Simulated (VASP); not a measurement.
# SrPd5 (P6/mmm) in VASP: notebook

SrPd5 is run at these levels: r2SCAN; tasks: single point.

Everything below comes from runs of VASP 6.6.1. Logs are shortened: lines on timing, memory, paths and dates and some standing lists are left out, and cuts for length are marked.

### Step 1. The cell of the first run

It takes space group P6/mmm (No. 191, hexagonal). Conventional cell: a = 5.416 Å, b = 5.416 Å, c = 4.397 Å, α = 90.00°, β = 90.00°, γ = 120.00°. Sr (site symmetry 6/mmm) has 18 Pd at 3.13 to 3.49 Å within 4.1 Å. Pd (site symmetry -6m2) has 9 Pd at 2.70 to 3.13 Å and 3 Sr at 3.13 Å within 3.6 Å. Pd (site symmetry mmm) has 8 Pd at 2.70 to 2.71 Å and 4 Sr at 3.49 Å within 3.6 Å.

### Step 2. Single point, r2SCAN

POSCAR reads:

```
SrPd5
1.0
    5.4162383783      0.0000000000      0.0000000000
   -2.7081191892      4.6906000286      0.0000000000
    0.0000000000      0.0000000000      4.3968135396
Sr Pd
1 5
Direct
    0.0000000000      0.0000000000      0.0000000000
    0.3333333333      0.6666666667      0.0000000000
    0.6666666667      0.3333333333      0.0000000000
    0.5000000000      0.0000000000      0.5000000000
    0.5000000000      0.5000000000      0.5000000000
    0.0000000000      0.5000000000      0.5000000000
```

INCAR.step1 reads:

```
ALGO     = Normal         # electronic algorithm
EDIFF    = 1E-4           # SCF threshold, eV
ENCUT    = 520            # plane-wave cutoff, eV
GGA      = PE             # functional
ISMEAR   = -1             # smearing method
LASPH    = T              # aspherical terms in the spheres
LCHARG   = F              # write CHGCAR
LREAL    = F              # projectors in reciprocal space
LWAVE    = T              # write WAVECAR
NBANDS   = 39             # bands
NELM     = 100            # most SCF steps
PREC     = Accurate       # precision mode
SIGMA    = 0.1            # smearing width, eV
```

INCAR.step2 reads:

```
ALGO     = Normal         # electronic algorithm
EDIFF    = 1E-7           # SCF threshold, eV
ENCUT    = 520            # plane-wave cutoff, eV
ISIF     = 2              # what is computed and relaxed
ISMEAR   = -1             # smearing method
ISTART   = 1            
LASPH    = T              # aspherical terms in the spheres
LCHARG   = F              # write CHGCAR
LMIXTAU  = T            
LREAL    = F              # projectors in reciprocal space
LWAVE    = F              # write WAVECAR
METAGGA  = R2SCAN         # meta-GGA
NBANDS   = 39             # bands
NELM     = 100            # most SCF steps
PREC     = Accurate       # precision mode
SIGMA    = 0.1            # smearing width, eV
```

KPOINTS reads:

```
k-points
0
Gamma
  7 7 7
```

Potentials or basis: VASP PAW PBE potentials, release 64 (Sr_sv, Pd).

Launch:

```
$ cat potpaw_PBE.64/Sr_sv/POTCAR potpaw_PBE.64/Pd/POTCAR > POTCAR
$ cp INCAR.step1 INCAR
$ mpirun -np 1 vasp_std > vasp.out
$ cp INCAR.step2 INCAR
$ mpirun -np 1 vasp_std > vasp.out
```

OUTCAR:

```text
EDIFF = 1E-7
   ENCUT = 520
   ISIF = 2
   ISMEAR = -1
   ISTART = 1
   LASPH = T
   LREAL = F
   METAGGA = R2SCAN
   NELM = 100
   PREC = Accurate

 ion  position               nearest neighbor table
   1  0.000  0.000  0.000-   2 3.13   3 3.13   3 3.13   2 3.13   3 3.13   2 3.13   4 3.49   4 3.49
                             4 3.49   4 3.49   5 3.49   5 3.49   5 3.49   5 3.49   6 3.49   6 3.49
   2  0.333  0.667  0.000-   6 2.70   6 2.70   4 2.70   4 2.70   5 2.70   5 2.70   3 3.13   1 3.13
                             3 3.13   1 3.13   1 3.13   3 3.13
   3  0.667  0.333  0.000-   6 2.70   6 2.70   4 2.70   4 2.70   5 2.70   5 2.70   2 3.13   1 3.13
                             2 3.13   1 3.13   1 3.13   2 3.13
   4  0.500  0.000  0.500-   2 2.70   3 2.70   2 2.70   3 2.70   6 2.71   6 2.71   5 2.71   5 2.71
                             1 3.49   1 3.49   1 3.49   1 3.49
   5  0.500  0.500  0.500-   2 2.70   3 2.70   2 2.70   3 2.70   6 2.71   6 2.71   4 2.71   4 2.71
                             1 3.49   1 3.49   1 3.49   1 3.49
   6  0.000  0.500  0.500-   2 2.70   3 2.70   2 2.70   3 2.70   5 2.71   5 2.71   4 2.71   4 2.71
                             1 3.49   1 3.49   1 3.49   1 3.49

  LATTYP: Found a hexagonal cell.
 ALAT       =     5.4162383783
 C/A-ratio  =     0.8117836093

  Lattice vectors:

 A1 = (   5.4162383783,   0.0000000000,   0.0000000000)
 A2 = (  -2.7081191892,   4.6906000286,   0.0000000000)
 A3 = (   0.0000000000,   0.0000000000,   4.3968135396)

Analysis of symmetry for initial positions (statically):
=====================================================================
 Subroutine PRICEL returns:
 Original cell was already a primitive cell.

 Routine SETGRP: Setting up the symmetry group for a
 hexagonal supercell.

 Subroutine GETGRP returns: Found 24 space group operations
 (whereof 24 operations were pure point group operations)
 out of a pool of 24 trial point group operations.

The static configuration has the point symmetry D_6h.

Analysis of symmetry for dynamics (positions and initial velocities):
=====================================================================
 Subroutine PRICEL returns:
 Original cell was already a primitive cell.

 Routine SETGRP: Setting up the symmetry group for a
 hexagonal supercell.

 Subroutine GETGRP returns: Found 24 space group operations
 (whereof 24 operations were pure point group operations)
 out of a pool of 24 trial point group operations.

The dynamic configuration has the point symmetry D_6h.

 Subroutine INISYM returns: Found 24 space group operations
 (whereof 24 operations are pure point group operations),
 and found     1 'primitive' translations

----------------------------------------------------------------------------------------

                                     Primitive cell

  volume of cell :     111.7028

  direct lattice vectors                    reciprocal lattice vectors
     5.416238378  0.000000000  0.000000000     0.184629983  0.106596170  0.000000000
    -2.708119189  4.690600029  0.000000000     0.000000000  0.213192341  0.000000000
     0.000000000  0.000000000  4.396813540     0.000000000  0.000000000  0.227437436

  length of vectors
     5.416238378  5.416238378  4.396813540     0.213192341  0.213192341  0.227437436

  position of ions in fractional coordinates (direct lattice)
     0.000000000  0.000000000  0.000000000
     0.333333333  0.666666667  0.000000000
     0.666666667  0.333333333  0.000000000
     0.500000000  0.000000000  0.500000000
     0.500000000  0.500000000  0.500000000
     0.000000000  0.500000000  0.500000000

  ion indices of the primitive-cell ions
   primitive index   ion index
                 1           1
                 2           2
                 3           3
                 4           4
                 5           5
                 6           6

----------------------------------------------------------------------------------------

 KPOINTS: k-points

Automatic generation of k-mesh.
 Grid dimensions read from file:
 generate k-points for:    7    7    7

 Generating k-lattice:

  Cartesian coordinates                     Fractional coordinates (reciprocal lattice)
     0.026375712  0.015228024  0.000000000     0.142857143  0.000000000  0.000000000
     0.000000000  0.030456049  0.000000000     0.000000000  0.142857143  0.000000000
     0.000000000  0.000000000  0.032491062     0.000000000  0.000000000  0.142857143

  Length of vectors
     0.030456049  0.030456049  0.032491062

  Shift w.r.t. Gamma in fractional coordinates (k-lattice)
     0.000000000  0.000000000  0.000000000

 Subroutine IBZKPT returns following result:
 ===========================================

 Found     32 irreducible k-points:

 Following reciprocal coordinates:
            Coordinates               Weight
  0.000000  0.000000  0.000000      1.000000
  0.142857  0.000000  0.000000      6.000000
  0.285714  0.000000  0.000000      6.000000
  0.428571  0.000000  0.000000      6.000000
  0.142857  0.142857  0.000000      6.000000
  0.285714  0.142857  0.000000     12.000000
[... 16 lines left out ...]
  0.428571  0.142857  0.285714     12.000000
  0.285714  0.285714  0.285714     12.000000
 [... further k-points ...]
   k-points           NKPTS =     32   k-points in BZ     NKDIM =     32   number of bands    NBANDS=     39
   number of dos      NEDOS =    301   number of ions     NIONS =      6
   total plane-waves  NPLWV =  57600
   dimension x,y,z NGX =    40 NGY =   40 NGZ =   36
   dimension x,y,z NGXF=    80 NGYF=   80 NGZF=   72
   ions per type =               1   5
   NGX,Y,Z   is equivalent  to a cutoff of  12.28, 12.28, 13.61 a.u.
   NGXF,Y,Z  is equivalent  to a cutoff of  24.56, 24.56, 27.22 a.u.
 SYSTEM =  unknown system
   PREC   = accura    normal or accurate (medium, high low for compatibility)
   ISTART =      1    job   : 0-new  1-cont  2-samecut
   ICHARG =      0    charge: 1-file 2-atom 10-const
   ISPIN  =      1    spin polarized calculation?
   LNONCOLLINEAR =      F non collinear calculations
   LSORBIT =      F    spin-orbit coupling
   LASPH  =      T    aspherical Exc in radial PAW
   ENCUT  =  520.0 eV  38.22 Ry    6.18 a.u.  10.07 10.07  8.18*2*pi/ulx,y,z
   NELM   =    100;   NELMIN=  2; NELMDL=  0     # of ELM steps
   EDIFF  = 0.1E-06   stopping-criterion for ELM
   LREAL  =      F    real-space projection
   EDIFFG = 0.1E-05   stopping-criterion for IOM
   NSW    =      0    number of steps for IOM
   IBRION =     -1    ionic relax: 0-MD 1-quasi-New 2-CG
   NFREE  =      0    steps in history (QN), initial steepest desc. (CG)
   ISIF   =      2    stress and relaxation
   ISYM   =      2    0-nonsym 1-usesym 2-fastsym
   POTIM  = 0.5000    time-step for ionic-motion
   TEBEG  =    0.0;   TEEND  =   0.0 temperature during run
   PSTRESS=    0.0 pullay stress
   NELECT =      60.0000    total number of electrons
   NUPDOWN=      -1.0000    fix difference up-down
   EMIN   =  10.00;   EMAX   =-10.00  energy-range for DOS
   EFERMI =   0.00;   METHOD = LEGACY
   ISMEAR =    -1;   SIGMA  =   0.10  broadening in eV -4-tet -1-fermi 0-gaus
   EFERMI_NEDOS =   21; number of points for ismear=-14 and -15
   IALGO  =     38    algorithm
   IMIX   =      4    mixing-type and parameters
     AMIX     =   0.40;   BMIX     =  1.00
     AMIX_MAG =   1.60;   BMIX_MAG =  1.00
  volume/ion in A,a.u.               =      18.62       125.63
  Fermi-wavevector in a.u.,A,eV,Ry     =   1.330773  2.514796 24.095314  1.770956
  Thomas-Fermi vector in A             =   2.459834
   LORBIT       =      0    0 simple, 1 ext, 2 COOP (PROOUT), +10 PAW based schemes
   METAGGA = R2SCAN    functional components
   LHFCALC =     F    Hartree Fock is set to
   AEXX    =    0.0000 exact exchange contribution
   IVDW    =     0    specifies the selected vdW correction
   LEPSILON=     F    determine dielectric tensor
   LRPA    =     F    only Hartree local field effects (RPA)
 non-spin polarized calculation
  energy-cutoff  :      520.00
  volume of cell :      111.70
 maximum number of plane-waves:      3030
   NGX = 21   NGY = 21   NGZ = 17

 number of electron      60.0000014 magnetization

 Free energy of the ion-electron system (eV)
  ---------------------------------------------------
  ext. energy  EPLUGINS =         0.00000000
  ---------------------------------------------------
  free energy    TOTEN  =      -132.27300054 eV

  energy without entropy =     -132.10155379  energy(sigma->0) =     -132.18727717

 E-fermi :   6.8634     XC(G=0): -12.3706

 val. band max:        6.8474473468   @ k =   0.2857   0.1429   0.4286
 cond. band min:       6.8692607789   @ k =   0.1429   0.1429   0.4286
 fundamental gap:      0.0218134321
 Fermi energy:         6.8633876225

 k-point     1 :       0.0000    0.0000    0.0000
  band No.  band energies     occupation
      1     -29.0232      2.00000
      2     -10.4826      2.00000
      3     -10.4826      2.00000
      4     -10.4610      2.00000
      5       0.3313      2.00000
      6       1.7273      2.00000
[... 31 lines left out ...]
     38      13.2308      0.00000
     39      13.2308      0.00000

 k-point     2 :       0.1429    0.0000    0.0000
  band No.  band energies     occupation
      1     -29.0231      2.00000
      2     -10.4876      2.00000
      3     -10.4824      2.00000
      4     -10.4616      2.00000
      5       0.4850      2.00000
      6       1.8594      2.00000
[... 31 lines left out ...]
     38      13.1695      0.00000
     39      13.4166      0.00000

 k-point     3 :       0.2857    0.0000    0.0000
  band No.  band energies     occupation
      1     -29.0226      2.00000
      2     -10.4987      2.00000
      3     -10.4822      2.00000
      4     -10.4632      2.00000
      5       0.8971      2.00000
      6       2.2061      2.00000
[... 832 lines left out ...]
 k-point    23 :       0.4286    0.1429    0.2857
  band No.  band energies     occupation
      1     -29.0203      2.00000
      2     -10.5152      2.00000
      3     -10.4957      2.00000
      4     -10.4798      2.00000
      5       1.9087      2.00000
      6       2.0695      2.00000
[... 31 lines left out ...]
     38      12.9889      0.00000
     39      14.1767      0.00000

 k-point    24 :       0.2857    0.2857    0.2857
  band No.  band energies     occupation
      1     -29.0203      2.00000
      2     -10.5151      2.00000
      3     -10.4915      2.00000
      4     -10.4844      2.00000
      5       2.0155      2.00000
      6       2.0914      2.00000
[... 31 lines left out ...]
     38      13.4176      0.00000
     39      13.7611      0.00000

 [... further k-points ...]
[... 5 lines left out ...]
  --------------------------------------------------------------------------------------
  -------------------------------------------------------------------------------------
  Total        0.1712630      0.1712630      0.0540514     -0.0000000      0.0000000      0.0000000
  in kB        2.4564608      2.4564608      0.7752706     -0.0000000      0.0000000      0.0000000
  external PRESSURE =       1.8960640 kB  Pullay stress =       0.0000000 kB

 VOLUME and BASIS-vectors are now :
 -----------------------------------------------------------------------------
  energy-cutoff  :      520.00
  volume of cell :      111.70
      direct lattice vectors                 reciprocal lattice vectors
     5.416238378  0.000000000  0.000000000     0.184629983  0.106596170  0.000000000
    -2.708119189  4.690600029  0.000000000     0.000000000  0.213192341  0.000000000
     0.000000000  0.000000000  4.396813540     0.000000000  0.000000000  0.227437436

 POSITION                                       TOTAL-FORCE (eV/Angst)
 -----------------------------------------------------------------------------------
      0.00000      0.00000      0.00000         0.000000      0.000000     -0.000000
     -0.00000      3.12707      0.00000        -0.000000     -0.000000     -0.000000
      2.70812      1.56353      0.00000         0.000000      0.000000      0.000000
      2.70812      0.00000      2.19841         0.000000      0.000000     -0.000000
      1.35406      2.34530      2.19841         0.000000      0.000000     -0.000000
     -1.35406      2.34530      2.19841         0.000000      0.000000     -0.000000
 -----------------------------------------------------------------------------------
    total drift:                               -0.000000     -0.000000     -0.000000

  FREE ENERGIE OF THE ION-ELECTRON SYSTEM (eV)
  ---------------------------------------------------
  free  energy   TOTEN  =      -132.2730005412 eV

  energy  without entropy=     -132.1015537900  energy(sigma->0) =     -132.18727717
```

Run time: 7.8 min. Hardware: 1 thread of Intel Xeon 6975P-C, shared host; peak memory 0.32 GiB.

Results:

| Quantity | Value |
| --- | --- |
| Free energy | -132.2730 eV |
| Pressure | 0.2 GPa |
| Band gap on the k mesh | zero (bands 30 and 31 overlap by 0.75 eV) |

Stress tensor (GPa, compression positive):
```
0.25 0.00 0.00
0.00 0.25 0.00
0.00 0.00 0.08
```

Levels at points of the mesh, in eV from the Fermi level:
| k point | band 27 | band 28 | band 29 | band 30 | band 31 | band 32 | band 33 | band 34 |
| --- | --- | --- | --- | --- | --- | --- | --- | --- |
| (0.00, 0.00, 0.00) | -0.94 | 0.25 | 0.25 | 0.32 | 2.25 | 2.64 | 3.06 | 3.06 |

Caveat: the PAW data sets were made with another functional, which shifts forces and pressure a little.

[end of part 1 of 2]

The gap in the log of VASP goes by the Fermi energy; the results here count the filled bands.